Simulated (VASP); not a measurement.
# EuMg2Bi2 (P-3m1) in VASP: single point with PBEsol

Aim: the single point of EuMg2Bi2 with PBEsol.

Program: VASP 6.6.1. These are calculated values, not measurements. Logs are shortened: lines on timing, memory, paths and dates and some standing lists are left out, and cuts for length are marked.

## Step 1: The cell of the first run

It takes space group P-3m1 (No. 164, trigonal). Conventional cell: a = 4.805 Å, b = 4.805 Å, c = 7.729 Å, α = 90.00°, β = 90.00°, γ = 120.00°. Within 4.4 Å of Eu (site symmetry -3m) lie 6 Bi at 3.35 Å and 6 Mg at 3.98 Å. Within 4.0 Å of Mg (site symmetry 3m) lie 4 Bi at 2.94 to 2.99 Å and 3 Mg at 3.43 Å and 3 Eu at 3.98 Å. Within 3.9 Å of Bi (site symmetry 3m) lie 4 Mg at 2.94 to 2.99 Å and 3 Eu at 3.35 Å.

## Step 2: Single point, PBEsol, collinear spin, ferromagnetic start

INCAR

```
SYSTEM = EuMg2Bi2
  ALGO = Normal
  EDIFF = 1E-6
  ENCUT = 520
  GGA = PS
  ISIF = 2
  ISMEAR = -1
  ISPIN = 2
  LASPH = .TRUE.
  LCHARG = .FALSE.
  LMAXMIX = 6
  LORBIT = 11
  LREAL = .FALSE.
  LWAVE = .FALSE.
  MAGMOM = 7 0 0 0 0
  NBANDS = 38
  NELM = 150
  PREC = Accurate
  SIGMA = 0.05
```

KPOINTS

```
k-points
0
G
  6 6 3
  0 0 0
```

POSCAR

```
EuMg2Bi2
1.0
    4.8047085910      0.0000000000      0.0000000000
   -2.4023542955      4.1609996976      0.0000000000
    0.0000000000      0.0000000000      7.7288716050
Eu Mg Bi
1 2 2
Direct
    0.0000000000      0.0000000000      0.0000000000
    0.6666666667      0.3333333333      0.6302413703
    0.3333333333      0.6666666667      0.3697586297
    0.6666666667      0.3333333333      0.2435616609
    0.3333333333      0.6666666667      0.7564383391
```

Potentials or basis: VASP PAW PBE potentials, release 64 (Eu, Mg, Bi_d).

Started as:

```bash
$ cat potpaw_PBE.64/Eu/POTCAR potpaw_PBE.64/Mg/POTCAR potpaw_PBE.64/Bi_d/POTCAR > POTCAR
$ mpirun -np 1 vasp_std > vasp.out
```

OUTCAR:

```text
SYSTEM = EuMg2Bi2
   EDIFF = 1E-6
   ENCUT = 520
   GGA = PS
   ISIF = 2
   ISMEAR = -1
   ISPIN = 2
   LASPH = .TRUE.
   LORBIT = 11
   LREAL = .FALSE.
   NELM = 150
   PREC = Accurate

 ion  position               nearest neighbor table
   1  0.000  0.000  0.000-   4 3.35   5 3.35   4 3.35   5 3.35   4 3.35   5 3.35
   2  0.667  0.333  0.630-   5 2.94   5 2.94   5 2.94   4 2.99   3 3.43   3 3.43   3 3.43
   3  0.333  0.667  0.370-   4 2.94   4 2.94   4 2.94   5 2.99   2 3.43   2 3.43   2 3.43
   4  0.667  0.333  0.244-   3 2.94   3 2.94   3 2.94   2 2.99   1 3.35   1 3.35   1 3.35
   5  0.333  0.667  0.756-   2 2.94   2 2.94   2 2.94   3 2.99   1 3.35   1 3.35   1 3.35

  LATTYP: Found a hexagonal cell.
 ALAT       =     4.8047085910
 C/A-ratio  =     1.6086036143

  Lattice vectors:

 A1 = (   4.8047085910,   0.0000000000,   0.0000000000)
 A2 = (  -2.4023542955,   4.1609996976,   0.0000000000)
 A3 = (   0.0000000000,   0.0000000000,   7.7288716050)

Analysis of symmetry for initial positions (statically):
=====================================================================
 Subroutine PRICEL returns:
 Original cell was already a primitive cell.

 Routine SETGRP: Setting up the symmetry group for a
 hexagonal supercell.

 Subroutine GETGRP returns: Found 12 space group operations
 (whereof 12 operations were pure point group operations)
 out of a pool of 24 trial point group operations.

The static configuration has the point symmetry D_3d.

Analysis of symmetry for dynamics (positions and initial velocities):
=====================================================================
 Subroutine PRICEL returns:
 Original cell was already a primitive cell.

 Routine SETGRP: Setting up the symmetry group for a
 hexagonal supercell.

 Subroutine GETGRP returns: Found 12 space group operations
 (whereof 12 operations were pure point group operations)
 out of a pool of 24 trial point group operations.

The dynamic configuration has the point symmetry D_3d.

Analysis of structural, dynamic, and magnetic symmetry:
=====================================================================
 Subroutine PRICEL returns:
 Original cell was already a primitive cell.

 Routine SETGRP: Setting up the symmetry group for a
 hexagonal supercell.

 Subroutine GETGRP returns: Found 12 space group operations
 (whereof 12 operations were pure point group operations)
 out of a pool of 24 trial point group operations.

The overall configuration has the point symmetry D_3d.

 Subroutine INISYM returns: Found 12 space group operations
 (whereof 12 operations are pure point group operations),
 and found     1 'primitive' translations

----------------------------------------------------------------------------------------

                                     Primitive cell

  volume of cell :     154.5186

  direct lattice vectors                    reciprocal lattice vectors
     4.804708591  0.000000000  0.000000000     0.208129168  0.120163431  0.000000000
    -2.402354295  4.160999698  0.000000000     0.000000000  0.240326862  0.000000000
     0.000000000  0.000000000  7.728871605     0.000000000  0.000000000  0.129384993

  length of vectors
     4.804708591  4.804708591  7.728871605     0.240326862  0.240326862  0.129384993

  position of ions in fractional coordinates (direct lattice)
     0.000000000  0.000000000  0.000000000
     0.666666667  0.333333333  0.630241370
     0.333333333  0.666666667  0.369758630
     0.666666667  0.333333333  0.243561661
     0.333333333  0.666666667  0.756438339

  ion indices of the primitive-cell ions
   primitive index   ion index
                 1           1
                 2           2
                 3           3
                 4           4
                 5           5

----------------------------------------------------------------------------------------

[... 23 lines left out ...]

 Following reciprocal coordinates:
            Coordinates               Weight
  0.000000  0.000000  0.000000      1.000000
  0.166667  0.000000  0.000000      6.000000
  0.333333  0.000000  0.000000      6.000000
  0.500000  0.000000  0.000000      3.000000
  0.166667  0.166667  0.000000      6.000000
  0.333333  0.166667  0.000000     12.000000
[... 9 lines left out ...]
 -0.166667  0.500000  0.333333     12.000000
  0.333333  0.333333  0.333333      4.000000
   k-points           NKPTS =     17   k-points in BZ     NKDIM =     17   number of bands    NBANDS=     38
   number of dos      NEDOS =    301   number of ions     NIONS =      5
   total plane-waves  NPLWV =  77760
   dimension x,y,z NGX =    36 NGY =   36 NGZ =   60
   dimension x,y,z NGXF=    72 NGYF=   72 NGZF=  120
   ions per type =               1   2   2
   NGX,Y,Z   is equivalent  to a cutoff of  12.46, 12.46, 12.91 a.u.
   NGXF,Y,Z  is equivalent  to a cutoff of  24.91, 24.91, 25.81 a.u.
 SYSTEM =  EuMg2Bi2
   PREC   = accura    normal or accurate (medium, high low for compatibility)
   ISTART =      0    job   : 0-new  1-cont  2-samecut
   ICHARG =      2    charge: 1-file 2-atom 10-const
   ISPIN  =      2    spin polarized calculation?
   LNONCOLLINEAR =      F non collinear calculations
   LSORBIT =      F    spin-orbit coupling
   LASPH  =      T    aspherical Exc in radial PAW
   ENCUT  =  520.0 eV  38.22 Ry    6.18 a.u.   8.93  8.93 14.37*2*pi/ulx,y,z
   NELM   =    150;   NELMIN=  2; NELMDL= -5     # of ELM steps
   EDIFF  = 0.1E-05   stopping-criterion for ELM
   LREAL  =      F    real-space projection
   EDIFFG = 0.1E-04   stopping-criterion for IOM
   NSW    =      0    number of steps for IOM
   IBRION =     -1    ionic relax: 0-MD 1-quasi-New 2-CG
   NFREE  =      0    steps in history (QN), initial steepest desc. (CG)
   ISIF   =      2    stress and relaxation
   ISYM   =      2    0-nonsym 1-usesym 2-fastsym
   POTIM  = 0.5000    time-step for ionic-motion
   TEBEG  =    0.0;   TEEND  =   0.0 temperature during run
   PSTRESS=    0.0 pullay stress
   NELECT =      51.0000    total number of electrons
   NUPDOWN=      -1.0000    fix difference up-down
   EMIN   =  10.00;   EMAX   =-10.00  energy-range for DOS
   EFERMI =   0.00;   METHOD = LEGACY
   ISMEAR =    -1;   SIGMA  =   0.05  broadening in eV -4-tet -1-fermi 0-gaus
   EFERMI_NEDOS =   21; number of points for ismear=-14 and -15
   IALGO  =     38    algorithm
   IMIX   =      4    mixing-type and parameters
     AMIX     =   0.40;   BMIX     =  1.00
     AMIX_MAG =   1.60;   BMIX_MAG =  1.00
  volume/ion in A,a.u.               =      30.90       208.55
  Fermi-wavevector in a.u.,A,eV,Ry     =   1.131370  2.137979 17.415427  1.279998
  Thomas-Fermi vector in A             =   2.268069
   LORBIT       =     11    0 simple, 1 ext, 2 COOP (PROOUT), +10 PAW based schemes
   GGA     = PS    functional components
   LHFCALC =     F    Hartree Fock is set to
   AEXX    =    0.0000 exact exchange contribution
   IVDW    =     0    specifies the selected vdW correction
   LEPSILON=     F    determine dielectric tensor
   LRPA    =     F    only Hartree local field effects (RPA)
 spin polarized calculation
  energy-cutoff  :      520.00
  volume of cell :      154.52
 maximum number of plane-waves:      4197
   NGX = 17   NGY = 17   NGZ = 29

 number of electron      50.9999995 magnetization       6.9843835

 Free energy of the ion-electron system (eV)
  ---------------------------------------------------
  ext. energy  EPLUGINS =         0.00000000
  ---------------------------------------------------
  free energy    TOTEN  =       -26.67753477 eV

  energy without entropy =      -26.66308229  energy(sigma->0) =      -26.67030853

 E-fermi :   4.4733     XC(G=0):  -9.1359

 val. band max:        4.4421823984   @ k =   0.0000   0.0000   0.0000
 cond. band min:       4.5334653285   @ k =   0.5000   0.0000   0.3333
 fundamental gap:      0.0912829301
 Fermi energy:         4.4732676656

 spin component 1

 k-point     1 :       0.0000    0.0000    0.0000
  band No.  band energies     occupation
      1     -37.1660      1.00000
      2     -17.9932      1.00000
      3     -17.9931      1.00000
      4     -17.9797      1.00000
      5     -17.9797      1.00000
      6     -17.9604      1.00000
[... 669 lines left out ...]
     36       8.1734      0.00000
     37       8.1734      0.00000
 Fermi energy:         4.4732676656

 spin component 2

 k-point     1 :       0.0000    0.0000    0.0000
  band No.  band energies     occupation
      1     -34.0813      1.00000
      2     -17.9901      1.00000
      3     -17.9901      1.00000
      4     -17.9851      1.00000
      5     -17.9851      1.00000
      6     -17.9654      1.00000
[... 669 lines left out ...]
     36       9.1642      0.00000
     37       9.1642      0.00000
 [bands above 37 left out]

------------------------ aborting loop because EDIFF is reached ----------------------------------------

  FORCE on cell =-STRESS in cart. coord.  units (eV):
  Direction    XX          YY          ZZ          XY          YZ          ZX
  --------------------------------------------------------------------------------------
  -------------------------------------------------------------------------------------
  Total       -0.8954918     -0.8954918     -0.9362103     -0.0000000      0.0000000      0.0000000
  in kB       -9.2852026     -9.2852026     -9.7074053     -0.0000000      0.0000000      0.0000000
  external PRESSURE =      -9.4259368 kB  Pullay stress =       0.0000000 kB

 VOLUME and BASIS-vectors are now :
 -----------------------------------------------------------------------------
  energy-cutoff  :      520.00
  volume of cell :      154.52
      direct lattice vectors                 reciprocal lattice vectors
     4.804708591  0.000000000  0.000000000     0.208129168  0.120163431  0.000000000
    -2.402354295  4.160999698  0.000000000     0.000000000  0.240326862  0.000000000
     0.000000000  0.000000000  7.728871605     0.000000000  0.000000000  0.129384993

 POSITION                                       TOTAL-FORCE (eV/Angst)
 -----------------------------------------------------------------------------------
      0.00000      0.00000      0.00000         0.000000      0.000000     -0.000000
      2.40235      1.38700      4.87105         0.000000     -0.000000      0.004739
     -0.00000      2.77400      2.85782        -0.000000      0.000000     -0.004739
      2.40235      1.38700      1.88246        -0.000000      0.000000     -0.001456
     -0.00000      2.77400      5.84641         0.000000     -0.000000      0.001456
 -----------------------------------------------------------------------------------
    total drift:                                0.000000     -0.000000     -0.000000

  FREE ENERGIE OF THE ION-ELECTRON SYSTEM (eV)
  ---------------------------------------------------
  free  energy   TOTEN  =       -26.6775347735 eV

  energy  without entropy=      -26.6630822909  energy(sigma->0) =      -26.67030853

 total charge

# of ion       s       p       d       f       tot
--------------------------------------------------
    1        2.030   5.715   0.287   6.696  14.729
    2        0.180   0.123   0.018   0.000   0.320
    3        0.180   0.123   0.018   0.000   0.320
    4        1.428   1.722   9.879   0.000  13.029
    5        1.428   1.722   9.879   0.000  13.029
--------------------------------------------------
tot          5.246   9.406  20.081   6.696  41.429

 magnetization (x)

# of ion       s       p       d       f       tot
--------------------------------------------------
    1       -0.009  -0.101   0.070   6.676   6.635
    2        0.000  -0.001   0.000   0.000  -0.001
    3        0.000  -0.001   0.000   0.000  -0.001
    4       -0.002  -0.028   0.004   0.000  -0.027
    5       -0.002  -0.028   0.004   0.000  -0.027
--------------------------------------------------
tot         -0.013  -0.160   0.077   6.676   6.579
```

It took 6 min on 1 thread of Intel Xeon Platinum 8259CL at 2.50GHz (Skylake/Cascade Lake), shared host; peak memory 0.43 GiB.

What came out:

```yaml
Free_energy: -26.6775 eV
Pressure: -0.9 GPa
Largest_force: 0.005 eV/Å
Band_gap_on_the_k_mesh: zero (filled and empty bands overlap)
Net_moment: 6.98 μB per cell
Site_moments: Eu +6.63; Mg -0.00; Bi -0.03 μB
Valence_electrons_inside_the_program's_atomic_spheres: Eu 14.73; Mg 0.32; Bi 13.03
```

Forces in eV/Å, atoms in the order of the input:
```
Eu   0.000  0.000  0.000
Mg   0.000  0.000  0.005
Mg   0.000  0.000 -0.005
Bi   0.000  0.000 -0.001
Bi   0.000  0.000  0.001
```

Caveat: the PAW data sets were made with another functional, which shifts forces and pressure a little; spin-orbit coupling is left out, which moves the levels of the heavy elements; semilocal functionals describe open f shells poorly, which spoils levels, moments and volumes.
